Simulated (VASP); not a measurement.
Input:

```yaml
crystal:
  lattice:
    - [0.00000, 3.23223, 3.23223]
    - [3.23223, 0.00000, 3.23223]
    - [3.23223, 3.23223, 0.00000]
  atoms:
    - { symbol: Mg, position: [0.00000, 0.00000, 0.00000] }
    - { symbol: Te, position: [0.25000, 0.25000, 0.25000] }
```

Method: optB86b-vdW, VASP's PBE PAW potentials (set 64) (plane waves; VASP). Run with 520 eV cut-off, Gaussian smearing of 0.050 eV, potentials Mg Te.

Unless said otherwise, spin-orbit coupling is left out, though it shifts the bands of the heavy elements here.

**Question.** Give the energies of bands 2 to 7 at the high-symmetry points, in eV from the valence-band maximum.

**Answer.** 
```
band     Γ      X      U      L      W
----  ----  -----  -----  -----  -----
2     0.00  -3.03  -2.78  -3.21  -2.67
3     0.00  -1.18  -1.94  -0.42  -1.87
4     0.00  -1.18  -0.95  -0.42  -1.45
5     2.41   2.82   3.44   3.22   4.55
6     5.46   3.55   5.21   5.51   5.64
7     5.46   9.62   7.89   5.51   6.17
```

The gap is direct, 2.41 eV, from the valence maximum at Γ to the conduction minimum at Γ.

Measured: gap 3.67 eV at 2 K (computed value off by -1.26 eV), as given by arXiv:1206.3780.

The compound is MgTe in the zinc blende structure, whereas wurtzite is the usual form. It was relaxed first.
